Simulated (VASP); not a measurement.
# GdCu (Pm-3m) in VASP: single point with PBEsol+U

Aim: the single point of GdCu with PBEsol+U.

Program: VASP 6.6.1. These are calculated values, not measurements. Logs are shortened: lines on timing, memory, paths and dates and some standing lists are left out, and cuts for length are marked.

### 1 The cell of the first run

The structure is cubic, space group Pm-3m (No. 221). Conventional cell: a = 3.502 Å, b = 3.502 Å, c = 3.502 Å, α = 90.00°, β = 90.00°, γ = 90.00°. Within 4.0 Å of Gd (site symmetry m-3m) lie 8 Cu at 3.03 Å and 6 Gd at 3.50 Å. Within 4.0 Å of Cu (site symmetry m-3m) lie 8 Gd at 3.03 Å and 6 Cu at 3.50 Å.

### 2 Single point, PBEsol+U, collinear spin, ferromagnetic start

INCAR

```
SYSTEM = GdCu
PREC = Accurate
ENCUT = 520
EDIFF = 1E-6
ISMEAR = -1
SIGMA = 0.1
LREAL = .FALSE.
LASPH = .TRUE.
NELM = 150
ALGO = Normal
ISIF = 2
LWAVE = .FALSE.
LCHARG = .FALSE.
ISPIN = 2
MAGMOM = 7.2 0
LORBIT = 11
LMAXMIX = 6
LDAU = .TRUE.
LDAUTYPE = 2
LDAUL = 3 -1
LDAUU = 6 0
LDAUJ = 0 0
LDAUPRINT = 1
GGA = PS
NBANDS = 26
```

KPOINTS

```
Automatic mesh
0
G
  12 12 12
  0 0 0
```

POSCAR

```
GdCu
1.0
    3.5020000000      0.0000000000      0.0000000000
    0.0000000000      3.5020000000      0.0000000000
    0.0000000000      0.0000000000      3.5020000000
Gd Cu
1 1
Direct
    0.5000000000      0.5000000000      0.5000000000
    0.0000000000      0.0000000000      0.0000000000
```

Potentials or basis: VASP PAW PBE potentials, release 64 (Gd, Cu).

Started as:

```sh
$ cat potpaw_PBE.64/Gd/POTCAR potpaw_PBE.64/Cu/POTCAR > POTCAR
$ mpirun -np 1 vasp_std > vasp.out
```

OUTCAR:

```text
SYSTEM = GdCu
   PREC = Accurate
   ENCUT = 520
   EDIFF = 1E-6
   ISMEAR = -1
   LREAL = .FALSE.
   LASPH = .TRUE.
   NELM = 150
   ISIF = 2
   ISPIN = 2
   LORBIT = 11
   GGA = PS

 ion  position               nearest neighbor table
   1  0.500  0.500  0.500-   2 3.03   2 3.03   2 3.03   2 3.03   2 3.03   2 3.03   2 3.03   2 3.03

   2  0.000  0.000  0.000-   1 3.03   1 3.03   1 3.03   1 3.03   1 3.03   1 3.03   1 3.03   1 3.03

  LATTYP: Found a simple cubic cell.
 ALAT       =     3.5020000000

  Lattice vectors:

 A1 = (   3.5020000000,   0.0000000000,   0.0000000000)
 A2 = (   0.0000000000,   3.5020000000,   0.0000000000)
 A3 = (   0.0000000000,   0.0000000000,   3.5020000000)

Analysis of symmetry for initial positions (statically):
=====================================================================
 Subroutine PRICEL returns:
 Original cell was already a primitive cell.

 Routine SETGRP: Setting up the symmetry group for a
 simple cubic supercell.

 Subroutine GETGRP returns: Found 48 space group operations
 (whereof 48 operations were pure point group operations)
 out of a pool of 48 trial point group operations.

The static configuration has the point symmetry O_h .

Analysis of symmetry for dynamics (positions and initial velocities):
=====================================================================
 Subroutine PRICEL returns:
 Original cell was already a primitive cell.

 Routine SETGRP: Setting up the symmetry group for a
 simple cubic supercell.

 Subroutine GETGRP returns: Found 48 space group operations
 (whereof 48 operations were pure point group operations)
 out of a pool of 48 trial point group operations.

The dynamic configuration has the point symmetry O_h .

Analysis of structural, dynamic, and magnetic symmetry:
=====================================================================
 Subroutine PRICEL returns:
 Original cell was already a primitive cell.

 Routine SETGRP: Setting up the symmetry group for a
 simple cubic supercell.

 Subroutine GETGRP returns: Found 48 space group operations
 (whereof 48 operations were pure point group operations)
 out of a pool of 48 trial point group operations.

The overall configuration has the point symmetry O_h .

 Subroutine INISYM returns: Found 48 space group operations
 (whereof 48 operations are pure point group operations),
 and found     1 'primitive' translations

----------------------------------------------------------------------------------------

                                     Primitive cell

  volume of cell :      42.9485

  direct lattice vectors                    reciprocal lattice vectors
     3.502000000  0.000000000  0.000000000     0.285551114  0.000000000  0.000000000
     0.000000000  3.502000000  0.000000000     0.000000000  0.285551114  0.000000000
     0.000000000  0.000000000  3.502000000     0.000000000  0.000000000  0.285551114

  length of vectors
     3.502000000  3.502000000  3.502000000     0.285551114  0.285551114  0.285551114

  position of ions in fractional coordinates (direct lattice)
     0.500000000  0.500000000  0.500000000
     0.000000000  0.000000000  0.000000000

  ion indices of the primitive-cell ions
   primitive index   ion index
                 1           1
                 2           2

----------------------------------------------------------------------------------------

 KPOINTS: Automatic mesh

Automatic generation of k-mesh.
 Grid dimensions read from file:
 generate k-points for:   12   12   12

 Generating k-lattice:

  Cartesian coordinates                     Fractional coordinates (reciprocal lattice)
     0.023795926  0.000000000  0.000000000     0.083333333  0.000000000  0.000000000
[... 49 lines left out ...]
 SYSTEM =  GdCu
   PREC   = accura    normal or accurate (medium, high low for compatibility)
   ISTART =      0    job   : 0-new  1-cont  2-samecut
   ICHARG =      2    charge: 1-file 2-atom 10-const
   ISPIN  =      2    spin polarized calculation?
   LNONCOLLINEAR =      F non collinear calculations
   LSORBIT =      F    spin-orbit coupling
   LASPH  =      T    aspherical Exc in radial PAW
   ENCUT  =  520.0 eV  38.22 Ry    6.18 a.u.   6.51  6.51  6.51*2*pi/ulx,y,z
   NELM   =    150;   NELMIN=  2; NELMDL= -5     # of ELM steps
   EDIFF  = 0.1E-05   stopping-criterion for ELM
   LREAL  =      F    real-space projection
[... 7 lines left out ...]
   TEBEG  =    0.0;   TEEND  =   0.0 temperature during run
   PSTRESS=    0.0 pullay stress
   NELECT =      29.0000    total number of electrons
   NUPDOWN=      -1.0000    fix difference up-down
   EMIN   =  10.00;   EMAX   =-10.00  energy-range for DOS
   EFERMI =   0.00;   METHOD = LEGACY
   ISMEAR =    -1;   SIGMA  =   0.10  broadening in eV -4-tet -1-fermi 0-gaus
   EFERMI_NEDOS =   21; number of points for ismear=-14 and -15
   IALGO  =     38    algorithm
   IMIX   =      4    mixing-type and parameters
     AMIX     =   0.40;   BMIX     =  1.00
     AMIX_MAG =   1.60;   BMIX_MAG =  1.00
  volume/ion in A,a.u.               =      21.47       144.92
  Fermi-wavevector in a.u.,A,eV,Ry     =   1.436232  2.714085 28.065597  2.062763
  Thomas-Fermi vector in A             =   2.555443
   LORBIT       =     11    0 simple, 1 ext, 2 COOP (PROOUT), +10 PAW based schemes
 LDA+U is selected, type is set to LDAUTYPE =  2
   angular momentum for each species LDAUL =     3   -1
   U (eV)           for each species LDAUU =   6.0  0.0
   J (eV)           for each species LDAUJ =   0.0  0.0
   GGA     = PS    functional components
   LHFCALC =     F    Hartree Fock is set to
   AEXX    =    0.0000 exact exchange contribution
   IVDW    =     0    specifies the selected vdW correction
   LEPSILON=     F    determine dielectric tensor
   LRPA    =     F    only Hartree local field effects (RPA)
 spin polarized calculation
  energy-cutoff  :      520.00
  volume of cell :       42.95
 maximum number of plane-waves:      1189
 NGX is ok and might be reduce to    28
   NGX = 13   NGY = 13   NGZ = 13

atom =   1  type =  1  l = 3

 onsite density matrix

spin component  1

  0.9900  0.0000 -0.0006  0.0000 -0.0000 -0.0000 -0.0000
  0.0000  0.9897 -0.0000  0.0000 -0.0000  0.0000 -0.0000
 -0.0006 -0.0000  0.9903 -0.0000  0.0000 -0.0000  0.0000
  0.0000  0.0000 -0.0000  0.9896  0.0000 -0.0000  0.0000
 -0.0000 -0.0000  0.0000  0.0000  0.9903 -0.0000  0.0006
 -0.0000  0.0000 -0.0000 -0.0000 -0.0000  0.9908 -0.0000
 -0.0000 -0.0000  0.0000  0.0000  0.0006 -0.0000  0.9900

spin component  2

  0.0022 -0.0000 -0.0007 -0.0000 -0.0000  0.0000  0.0000
 -0.0000  0.0025  0.0000 -0.0000  0.0000 -0.0000 -0.0000
 -0.0007  0.0000  0.0025 -0.0000 -0.0000  0.0000  0.0000
 -0.0000 -0.0000 -0.0000  0.0016  0.0000  0.0000 -0.0000
 -0.0000  0.0000 -0.0000  0.0000  0.0025  0.0000  0.0007
  0.0000 -0.0000  0.0000  0.0000  0.0000  0.0031  0.0000
  0.0000 -0.0000  0.0000 -0.0000  0.0007  0.0000  0.0022

 occupancies and eigenvectors

  o =  0.0016  v =  0.0000  0.0000  0.0000  0.0000  0.0000  0.0000  0.0000  0.0001  0.0000  0.0001  1.0000 -0.0001 -0.0000  0.0001      0.0000  0.0000  0.0000  0.0000  0.0000  0.0000  0.0000  0.0000  0.0000  0.0000  0.0000  0.0000  0.0000  0.0000
  o =  0.0016  v =  0.0000  0.0000  0.0000  0.0000  0.0000  0.0000  0.0000 -0.0000  0.0000 -0.0000 -0.0001 -0.6124 -0.0000  0.7906      0.0000  0.0000  0.0000  0.0000  0.0000  0.0000  0.0000  0.0000  0.0000  0.0000  0.0000  0.0000  0.0000  0.0000
  o =  0.0016  v =  0.0000  0.0000  0.0000  0.0000  0.0000  0.0000  0.0000  0.7906 -0.0000  0.6124 -0.0001 -0.0000  0.0000  0.0000      0.0000  0.0000  0.0000  0.0000  0.0000  0.0000  0.0000  0.0000  0.0000  0.0000  0.0000  0.0000  0.0000  0.0000
  o =  0.0025  v =  0.0000  0.0000  0.0000  0.0000  0.0000  0.0000  0.0000 -0.0000 -1.0000  0.0000  0.0000  0.0000  0.0000  0.0000      0.0000  0.0000  0.0000  0.0000  0.0000  0.0000  0.0000  0.0000  0.0000  0.0000  0.0000  0.0000  0.0000  0.0000
  o =  0.0031  v =  0.0000  0.0000  0.0000  0.0000  0.0000  0.0000  0.0000  0.0000 -0.0000 -0.0000 -0.0000  0.0000 -1.0000  0.0000      0.0000  0.0000  0.0000  0.0000  0.0000  0.0000  0.0000  0.0000  0.0000  0.0000  0.0000  0.0000  0.0000  0.0000
  o =  0.0031  v =  0.0000  0.0000  0.0000  0.0000  0.0000  0.0000  0.0000 -0.0000  0.0000  0.0000 -0.0000  0.7906  0.0000  0.6124      0.0000  0.0000  0.0000  0.0000  0.0000  0.0000  0.0000  0.0000  0.0000  0.0000  0.0000  0.0000  0.0000  0.0000
  o =  0.0031  v =  0.0000  0.0000  0.0000  0.0000  0.0000  0.0000  0.0000  0.6124 -0.0000 -0.7906 -0.0000  0.0000  0.0000  0.0000      0.0000  0.0000  0.0000  0.0000  0.0000  0.0000  0.0000  0.0000  0.0000  0.0000  0.0000  0.0000  0.0000  0.0000
  o =  0.9896  v = -0.7906  0.0000 -0.6124  0.0000 -0.0000 -0.0000 -0.0000  0.0000  0.0000  0.0000  0.0000  0.0000  0.0000  0.0000      0.0000  0.0000  0.0000  0.0000  0.0000  0.0000  0.0000  0.0000  0.0000  0.0000  0.0000  0.0000  0.0000  0.0000
  o =  0.9896  v =  0.0000 -0.0000  0.0000  0.1076  0.6088  0.0000 -0.7860  0.0000  0.0000  0.0000  0.0000  0.0000  0.0000  0.0000      0.0000  0.0000  0.0000  0.0000  0.0000  0.0000  0.0000  0.0000  0.0000  0.0000  0.0000  0.0000  0.0000  0.0000
  o =  0.9896  v =  0.0000 -0.0000  0.0000  0.9942 -0.0659  0.0000  0.0851  0.0000  0.0000  0.0000  0.0000  0.0000  0.0000  0.0000      0.0000  0.0000  0.0000  0.0000  0.0000  0.0000  0.0000  0.0000  0.0000  0.0000  0.0000  0.0000  0.0000  0.0000
  o =  0.9897  v =  0.0000  1.0000 -0.0000  0.0000  0.0000 -0.0000 -0.0000  0.0000  0.0000  0.0000  0.0000  0.0000  0.0000  0.0000      0.0000  0.0000  0.0000  0.0000  0.0000  0.0000  0.0000  0.0000  0.0000  0.0000  0.0000  0.0000  0.0000  0.0000
  o =  0.9908  v = -0.6124  0.0000  0.7906 -0.0000  0.0000  0.0000  0.0000  0.0000  0.0000  0.0000  0.0000  0.0000  0.0000  0.0000      0.0000  0.0000  0.0000  0.0000  0.0000  0.0000  0.0000  0.0000  0.0000  0.0000  0.0000  0.0000  0.0000  0.0000
  o =  0.9908  v =  0.0000  0.0000 -0.0000  0.0000  0.7904  0.0209  0.6122  0.0000  0.0000  0.0000  0.0000  0.0000  0.0000  0.0000      0.0000  0.0000  0.0000  0.0000  0.0000  0.0000  0.0000  0.0000  0.0000  0.0000  0.0000  0.0000  0.0000  0.0000
  o =  0.9908  v =  0.0000  0.0000 -0.0000 -0.0000 -0.0165  0.9998 -0.0128  0.0000  0.0000  0.0000  0.0000  0.0000  0.0000  0.0000      0.0000  0.0000  0.0000  0.0000  0.0000  0.0000  0.0000  0.0000  0.0000  0.0000  0.0000  0.0000  0.0000  0.0000

 number of electron      29.0000012 magnetization       7.3616336

 Free energy of the ion-electron system (eV)
  ---------------------------------------------------
  ext. energy  EPLUGINS =         0.00000000
  ---------------------------------------------------
  free energy    TOTEN  =       -16.35448845 eV

  energy without entropy =      -16.29803728  energy(sigma->0) =      -16.32626287

 E-fermi :   4.3360     XC(G=0): -11.1421

 val. band max:        4.3329024734   @ k =   0.4167   0.0833   0.0000
 cond. band min:       4.3538604884   @ k =   0.3333   0.0833   0.0000
 fundamental gap:      0.0209580151
 Fermi energy:         4.3359782308

 spin component 1

 k-point     1 :       0.0000    0.0000    0.0000
  band No.  band energies     occupation
      1     -41.0221      1.00000
      2     -18.1509      1.00000
      3     -18.1509      1.00000
      4     -18.1509      1.00000
      5      -3.5598      1.00000
      6      -3.5598      1.00000
[... 1385 lines left out ...]
     25      14.3974      0.00000
     26      14.9236      0.00000

 [... further k-points ...]
[... 5 lines left out ...]
  --------------------------------------------------------------------------------------
  -------------------------------------------------------------------------------------
  Total       -0.7233068     -0.7233068     -0.7233068     -0.0000000      0.0000000     -0.0000000
  in kB      -26.9826551    -26.9826551    -26.9826551     -0.0000000      0.0000000     -0.0000000
  external PRESSURE =     -26.9826551 kB  Pullay stress =       0.0000000 kB

 VOLUME and BASIS-vectors are now :
 -----------------------------------------------------------------------------
  energy-cutoff  :      520.00
  volume of cell :       42.95
      direct lattice vectors                 reciprocal lattice vectors
     3.502000000  0.000000000  0.000000000     0.285551114  0.000000000  0.000000000
     0.000000000  3.502000000  0.000000000     0.000000000  0.285551114  0.000000000
     0.000000000  0.000000000  3.502000000     0.000000000  0.000000000  0.285551114

 POSITION                                       TOTAL-FORCE (eV/Angst)
 -----------------------------------------------------------------------------------
      1.75100      1.75100      1.75100         0.000000      0.000000      0.000000
      0.00000      0.00000      0.00000         0.000000      0.000000      0.000000
 -----------------------------------------------------------------------------------
    total drift:                                0.000000      0.000000      0.000000

  FREE ENERGIE OF THE ION-ELECTRON SYSTEM (eV)
  ---------------------------------------------------
  free  energy   TOTEN  =       -16.3544884529 eV

  energy  without entropy=      -16.2980372788  energy(sigma->0) =      -16.32626287

 total charge

# of ion       s       p       d       f       tot
--------------------------------------------------
    1        2.064   5.577   0.576   6.942  15.158
    2        0.539   0.272   9.122   0.000   9.934
--------------------------------------------------
tot          2.603   5.849   9.699   6.942  25.092

 magnetization (x)

# of ion       s       p       d       f       tot
--------------------------------------------------
    1        0.005  -0.066   0.134   6.909   6.982
    2       -0.014   0.018  -0.003   0.000   0.001
--------------------------------------------------
tot         -0.009  -0.048   0.131   6.909   6.983
```

It took 3.2 min on 1 thread of Intel Xeon Platinum 8375C at 2.90GHz (Ice Lake), shared host; peak memory 0.3 GiB.

Results:

```yaml
Free_energy: -16.3545 eV
Pressure: -2.7 GPa
Net_moment: 7.36 μB per cell
Site_moments: Gd +6.98; Cu +0.00 μB
Valence_electrons_inside_the_program's_atomic_spheres: Gd 15.16; Cu 9.93
```

Levels at points of the mesh, in eV from the Fermi level:
Spin up:
| k point | band 15 | band 16 | band 17 | band 18 | band 19 | band 20 | band 21 | band 22 |
| --- | --- | --- | --- | --- | --- | --- | --- | --- |
| (0.00, 0.00, 0.00) | -2.83 | -2.83 | -2.83 | 0.07 | 0.07 | 4.67 | 4.67 | 4.67 |
| (0.50, 0.00, 0.00) | -2.85 | -2.85 | -2.73 | -2.01 | -0.13 | 1.46 | 1.46 | 4.66 |
| (0.50, 0.50, 0.00) | -3.12 | -2.56 | -2.14 | 0.52 | 0.84 | 0.84 | 3.15 | 3.15 |
| (0.50, 0.50, 0.50) | -2.55 | -2.55 | -1.96 | -1.96 | -1.96 | 1.51 | 6.28 | 6.28 |
Spin down:
```
           k point  band 7  band 8  band 9  band 10  band 11  band 12  band 13  band 14  band 15  band 16
(0.00, 0.00, 0.00)   -3.49   -2.83   -2.83    -2.83     0.80     0.80     3.12     3.12     3.12     3.24
(0.50, 0.00, 0.00)   -2.87   -2.87   -2.78    -2.77    -1.88     0.78     2.19     2.19     3.11     3.18
(0.50, 0.50, 0.00)   -3.09   -3.09   -2.55    -2.03     1.14     1.14     1.25     3.17     3.19     3.19
(0.50, 0.50, 0.50)   -2.98   -2.54   -2.54    -1.49    -1.49    -1.49     0.93     3.24     3.24     3.24
```

Eigenvalues of the final occupation matrices:
```csv
site,spin,trace,eigenvalues
site 1 f,1,6.93,0.99 0.99 0.99 0.99 0.99 0.99 0.99
site 1 f,2,0.02,0.00 0.00 0.00 0.00 0.00 0.00 0.00
```

Caveat: the PAW data sets were made with another functional, which shifts forces and pressure a little; spin-orbit coupling is left out, which moves the levels of the heavy elements.
